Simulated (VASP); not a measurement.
# VSe2 (P-3m1) in VASP: single point with PBEsol+U

Aim: the single point of VSe2 with PBEsol+U.

Program: VASP 6.6.1. These are calculated values, not measurements. Logs are shortened: lines on timing, memory, paths and dates and some standing lists are left out, and cuts for length are marked.

### Step 1. The cell of the first run

The structure is trigonal, space group P-3m1 (No. 164). The conventional cell has a = 3.355 Å, b = 3.355 Å, c = 6.134 Å, α = 90.00°, β = 90.00°, γ = 120.00°. Within 3.4 Å of V (site symmetry -3m) lie 6 Se at 2.47 Å and 6 V at 3.36 Å. Se (site symmetry 3m) has 3 V at 2.47 Å and 6 Se at 3.36 Å within 3.4 Å.

### Step 2. Single point, PBEsol+U

INCAR reads:

```
  PREC = Accurate
  ENCUT = 500
  EDIFF = 1E-6
  ISMEAR = 0
  SIGMA = 0.05
  LREAL = False
  LASPH = True
  NELM = 200
  ALGO = Normal
  ISIF = 2
  LWAVE = False
  LCHARG = False
  LMAXMIX = 4
  LDAU = True
  LDAUTYPE = 2
  LDAUL = 2 -1
  LDAUU = 4 0
  LDAUJ = 0 0
  LDAUPRINT = 1
  GGA = PS
  NBANDS = 20
  GGA_COMPAT = False
```

KPOINTS reads:

```
Automatic mesh
0
Gamma
  7 7 3
```

POSCAR reads:

```
VSe2
1.0
    3.3550015500      0.0000000000      0.0000000000
   -1.6775007700      2.9055165700      0.0000000000
    0.0000000000      0.0000000000      6.1339990500
V Se
1 2
Direct
    0.0000000000      0.0000000000      0.0000000000
    0.3333333333      0.6666666667      0.2500000000
    0.6666666667      0.3333333333      0.7500000000
```

Potentials or basis: VASP PAW PBE potentials, release 64 (V_sv, Se).

Command:

```
cat potpaw_PBE.64/V_sv/POTCAR potpaw_PBE.64/Se/POTCAR > POTCAR
mpirun -np 1 vasp_std > vasp.out
```

OUTCAR:

```text
PREC = Accurate
   ENCUT = 500
   EDIFF = 1E-6
   ISMEAR = 0
   LREAL = False
   LASPH = True
   NELM = 200
   ISIF = 2
   GGA = PS

 ion  position               nearest neighbor table
   1  0.000  0.000  0.000-   2 2.47   3 2.47   2 2.47   3 2.47   3 2.47   2 2.47
   2  0.333  0.667  0.250-   1 2.47   1 2.47   1 2.47
   3  0.667  0.333  0.750-   1 2.47   1 2.47   1 2.47

  LATTYP: Found a hexagonal cell.
 ALAT       =     3.3550015500
 C/A-ratio  =     1.8283148185

  Lattice vectors:

 A1 = (   3.3550015500,   0.0000000000,   0.0000000000)
 A2 = (  -1.6775007700,   2.9055165700,   0.0000000000)
 A3 = (   0.0000000000,   0.0000000000,   6.1339990500)

Analysis of symmetry for initial positions (statically):
=====================================================================
 Subroutine PRICEL returns:
 Original cell was already a primitive cell.

 Routine SETGRP: Setting up the symmetry group for a
 hexagonal supercell.

 Subroutine GETGRP returns: Found 12 space group operations
 (whereof 12 operations were pure point group operations)
 out of a pool of 24 trial point group operations.

The static configuration has the point symmetry D_3d.

Analysis of symmetry for dynamics (positions and initial velocities):
=====================================================================
 Subroutine PRICEL returns:
 Original cell was already a primitive cell.

 Routine SETGRP: Setting up the symmetry group for a
 hexagonal supercell.

 Subroutine GETGRP returns: Found 12 space group operations
 (whereof 12 operations were pure point group operations)
 out of a pool of 24 trial point group operations.

The dynamic configuration has the point symmetry D_3d.

 Subroutine INISYM returns: Found 12 space group operations
 (whereof 12 operations are pure point group operations),
 and found     1 'primitive' translations

----------------------------------------------------------------------------------------

                                     Primitive cell

  volume of cell :      59.7943

  direct lattice vectors                    reciprocal lattice vectors
     3.355001550  0.000000000  0.000000000     0.298062455  0.172086438  0.000000000
    -1.677500770  2.905516570  0.000000000     0.000000000  0.344172878  0.000000000
     0.000000000  0.000000000  6.133999050     0.000000000  0.000000000  0.163025783

  length of vectors
     3.355001550  3.355001546  6.133999050     0.344172878  0.344172878  0.163025783

  position of ions in fractional coordinates (direct lattice)
     0.000000000  0.000000000  0.000000000
     0.333333333  0.666666667  0.250000000
     0.666666667  0.333333333  0.750000000

  ion indices of the primitive-cell ions
   primitive index   ion index
                 1           1
                 2           2
                 3           3

----------------------------------------------------------------------------------------

 KPOINTS: Automatic mesh

Automatic generation of k-mesh.
 Grid dimensions read from file:
 generate k-points for:    7    7    3

 Generating k-lattice:

  Cartesian coordinates                     Fractional coordinates (reciprocal lattice)
     0.042580351  0.024583777  0.000000000     0.142857143 -0.000000000  0.000000000
[... 36 lines left out ...]
   k-points           NKPTS =     20   k-points in BZ     NKDIM =     20   number of bands    NBANDS=     20
   number of dos      NEDOS =    301   number of ions     NIONS =      3
   total plane-waves  NPLWV =  27648
   dimension x,y,z NGX =    24 NGY =   24 NGZ =   48
   dimension x,y,z NGXF=    48 NGYF=   48 NGZF=   96
   ions per type =               1   2
   NGX,Y,Z   is equivalent  to a cutoff of  11.89, 11.89, 13.01 a.u.
   NGXF,Y,Z  is equivalent  to a cutoff of  23.78, 23.78, 26.02 a.u.
 SYSTEM =  unknown system
   PREC   = accura    normal or accurate (medium, high low for compatibility)
   ISTART =      0    job   : 0-new  1-cont  2-samecut
   ICHARG =      2    charge: 1-file 2-atom 10-const
   ISPIN  =      1    spin polarized calculation?
   LNONCOLLINEAR =      F non collinear calculations
   LSORBIT =      F    spin-orbit coupling
   LASPH  =      T    aspherical Exc in radial PAW
   ENCUT  =  500.0 eV  36.75 Ry    6.06 a.u.   6.12  6.12 11.18*2*pi/ulx,y,z
   NELM   =    200;   NELMIN=  2; NELMDL= -5     # of ELM steps
   EDIFF  = 0.1E-05   stopping-criterion for ELM
   LREAL  =      F    real-space projection
   EDIFFG = 0.1E-04   stopping-criterion for IOM
   NSW    =      0    number of steps for IOM
   IBRION =     -1    ionic relax: 0-MD 1-quasi-New 2-CG
   NFREE  =      0    steps in history (QN), initial steepest desc. (CG)
   ISIF   =      2    stress and relaxation
   ISYM   =      2    0-nonsym 1-usesym 2-fastsym
   POTIM  = 0.5000    time-step for ionic-motion
   TEBEG  =    0.0;   TEEND  =   0.0 temperature during run
   PSTRESS=    0.0 pullay stress
   NELECT =      25.0000    total number of electrons
   NUPDOWN=      -1.0000    fix difference up-down
   EMIN   =  10.00;   EMAX   =-10.00  energy-range for DOS
   EFERMI =   0.00;   METHOD = LEGACY
   ISMEAR =     0;   SIGMA  =   0.05  broadening in eV -4-tet -1-fermi 0-gaus
   EFERMI_NEDOS =   21; number of points for ismear=-14 and -15
   IALGO  =     38    algorithm
   IMIX   =      4    mixing-type and parameters
     AMIX     =   0.40;   BMIX     =  1.00
     AMIX_MAG =   1.60;   BMIX_MAG =  1.00
  volume/ion in A,a.u.               =      19.93       134.50
  Fermi-wavevector in a.u.,A,eV,Ry     =   1.224151  2.313309 20.388944  1.498545
  Thomas-Fermi vector in A             =   2.359236
   LORBIT       =      0    0 simple, 1 ext, 2 COOP (PROOUT), +10 PAW based schemes
 LDA+U is selected, type is set to LDAUTYPE =  2
   angular momentum for each species LDAUL =     2   -1
   U (eV)           for each species LDAUU =   4.0  0.0
   J (eV)           for each species LDAUJ =   0.0  0.0
   GGA     = PS    functional components
   LHFCALC =     F    Hartree Fock is set to
   AEXX    =    0.0000 exact exchange contribution
   IVDW    =     0    specifies the selected vdW correction
   LEPSILON=     F    determine dielectric tensor
   LRPA    =     F    only Hartree local field effects (RPA)
 non-spin polarized calculation
 Gauss-broadening in eV      SIGMA  =   0.05
  energy-cutoff  :      500.00
  volume of cell :       59.79
 maximum number of plane-waves:      1531
   NGX = 13   NGY = 13   NGZ = 23

atom =   1  type =  1  l = 2

 onsite density matrix

spin component  1

  0.2508  0.0000 -0.0000 -0.0141  0.0000
  0.0000  0.3930  0.0000  0.0000 -0.0141
 -0.0000  0.0000  0.1970  0.0000 -0.0000
 -0.0141  0.0000  0.0000  0.3930 -0.0000
  0.0000 -0.0141 -0.0000 -0.0000  0.2508

spin component  2

  0.2508  0.0000 -0.0000 -0.0141  0.0000
  0.0000  0.3930  0.0000  0.0000 -0.0141
 -0.0000  0.0000  0.1970  0.0000 -0.0000
 -0.0141  0.0000  0.0000  0.3930 -0.0000
  0.0000 -0.0141 -0.0000 -0.0000  0.2508

 occupancies and eigenvectors

  o =  0.1970  v = -0.0000 -0.0000 -1.0000 -0.0000 -0.0000  0.0000  0.0000  0.0000  0.0000  0.0000      0.0000  0.0000  0.0000  0.0000  0.0000  0.0000  0.0000  0.0000  0.0000  0.0000
  o =  0.1970  v =  0.0000  0.0000  0.0000  0.0000  0.0000 -0.0000 -0.0000 -1.0000 -0.0000 -0.0000      0.0000  0.0000  0.0000  0.0000  0.0000  0.0000  0.0000  0.0000  0.0000  0.0000
  o =  0.2494  v =  0.5554 -0.0809 -0.0000  0.0544 -0.8259  0.0000  0.0000  0.0000  0.0000  0.0000      0.0000  0.0000  0.0000  0.0000  0.0000  0.0000  0.0000  0.0000  0.0000  0.0000
  o =  0.2494  v =  0.0000  0.0000  0.0000  0.0000  0.0000  0.5554 -0.0809 -0.0000  0.0544 -0.8259      0.0000  0.0000  0.0000  0.0000  0.0000  0.0000  0.0000  0.0000  0.0000  0.0000
  o =  0.2494  v =  0.0000  0.0000  0.0000  0.0000  0.0000 -0.8259 -0.0544  0.0000 -0.0809 -0.5554      0.0000  0.0000  0.0000  0.0000  0.0000  0.0000  0.0000  0.0000  0.0000  0.0000
  o =  0.2494  v = -0.8259 -0.0544  0.0000 -0.0809 -0.5554  0.0000  0.0000  0.0000  0.0000  0.0000      0.0000  0.0000  0.0000  0.0000  0.0000  0.0000  0.0000  0.0000  0.0000  0.0000
  o =  0.3944  v =  0.0000  0.0000  0.0000  0.0000  0.0000 -0.0544 -0.8259  0.0000  0.5554  0.0809      0.0000  0.0000  0.0000  0.0000  0.0000  0.0000  0.0000  0.0000  0.0000  0.0000
  o =  0.3944  v = -0.0544 -0.8259  0.0000  0.5554  0.0809  0.0000  0.0000  0.0000  0.0000  0.0000      0.0000  0.0000  0.0000  0.0000  0.0000  0.0000  0.0000  0.0000  0.0000  0.0000
  o =  0.3944  v =  0.0000  0.0000  0.0000  0.0000  0.0000 -0.0809  0.5554  0.0000  0.8259 -0.0544      0.0000  0.0000  0.0000  0.0000  0.0000  0.0000  0.0000  0.0000  0.0000  0.0000
  o =  0.3944  v = -0.0809  0.5554  0.0000  0.8259 -0.0544  0.0000  0.0000  0.0000  0.0000  0.0000      0.0000  0.0000  0.0000  0.0000  0.0000  0.0000  0.0000  0.0000  0.0000  0.0000

 number of electron      25.0000002 magnetization

 Free energy of the ion-electron system (eV)
  ---------------------------------------------------
  ext. energy  EPLUGINS =         0.00000000
  ---------------------------------------------------
  free energy    TOTEN  =       -15.32798410 eV

  energy without entropy =      -15.32177858  energy(sigma->0) =      -15.32488134

 E-fermi :   5.6023     XC(G=0): -10.5471

 val. band max:        5.5965890789   @ k =   0.1429   0.1429   0.0000
 cond. band min:       5.6932118996   @ k =   0.0000   0.0000   0.0000
 fundamental gap:      0.0966228206
 Fermi energy:         5.6022733871

 k-point     1 :       0.0000    0.0000    0.0000
  band No.  band energies     occupation
      1     -59.7722      2.00000
      2     -33.7322      2.00000
      3     -33.7322      2.00000
      4     -33.5958      2.00000
      5      -9.2929      2.00000
      6      -7.8352      2.00000
[... 449 lines left out ...]
     19      12.2536      0.00000
     20      13.1220      0.00000

------------------------ aborting loop because EDIFF is reached ----------------------------------------

  FORCE on cell =-STRESS in cart. coord.  units (eV):
  Direction    XX          YY          ZZ          XY          YZ          ZX
  --------------------------------------------------------------------------------------
  -------------------------------------------------------------------------------------
  Total       -0.0766444     -0.0766444      0.9102427     -0.0000000      0.0000000     -0.0000000
  in kB       -2.0536717     -2.0536717     24.3897864     -0.0000000      0.0000000     -0.0000000
  external PRESSURE =       6.7608143 kB  Pullay stress =       0.0000000 kB

 VOLUME and BASIS-vectors are now :
 -----------------------------------------------------------------------------
  energy-cutoff  :      500.00
  volume of cell :       59.79
      direct lattice vectors                 reciprocal lattice vectors
     3.355001550  0.000000000  0.000000000     0.298062455  0.172086438  0.000000000
    -1.677500770  2.905516570  0.000000000     0.000000000  0.344172878  0.000000000
     0.000000000  0.000000000  6.133999050     0.000000000  0.000000000  0.163025783

 POSITION                                       TOTAL-FORCE (eV/Angst)
 -----------------------------------------------------------------------------------
      0.00000      0.00000      0.00000        -0.000000      0.000000      0.000000
      0.00000      1.93701      1.53350         0.000000      0.000000      0.312274
      1.67750      0.96851      4.60050         0.000000      0.000000     -0.312274
 -----------------------------------------------------------------------------------
    total drift:                               -0.000000      0.000000      0.000000

  FREE ENERGIE OF THE ION-ELECTRON SYSTEM (eV)
  ---------------------------------------------------
  free  energy   TOTEN  =       -15.3279840979 eV

  energy  without entropy=      -15.3217785817  energy(sigma->0) =      -15.32488134
```

It took 19 s on 1 thread of Intel Xeon (Emerald Rapids), shared host; peak memory 0.17 GiB.

What came out:

```
Free energy            : -15.3280 eV
Pressure               : 0.7 GPa
Largest force          : 0.312 eV/Å
Band gap on the k mesh : zero (an odd number of electrons rules out a gap without spin polarisation)
```

Forces on the atoms (eV/Å):
```
V    0.000  0.000  0.000
Se   0.000  0.000  0.312
Se   0.000  0.000 -0.312
```

Eigenvalues of the final occupation matrices:
| site | spin | trace | eigenvalues |
| --- | --- | --- | --- |
| site 1 d | 1 | 1.48 | 0.20 0.25 0.25 0.39 0.39 |
| site 1 d | 2 | 1.48 | 0.20 0.25 0.25 0.39 0.39 |

Caveat: the PAW data sets were made with another functional, which shifts forces and pressure a little; this functional lacks dispersion, which binds layers or chains, so the pressure and a relaxed spacing across them are unreliable; an odd number of electrons without spin polarisation forces a metal; a magnetic or distorted state may lie lower; the run has no spin polarisation; U without spin polarisation on a metal has little footing.

The gap in the log of VASP goes by the Fermi energy; the results here count the filled bands.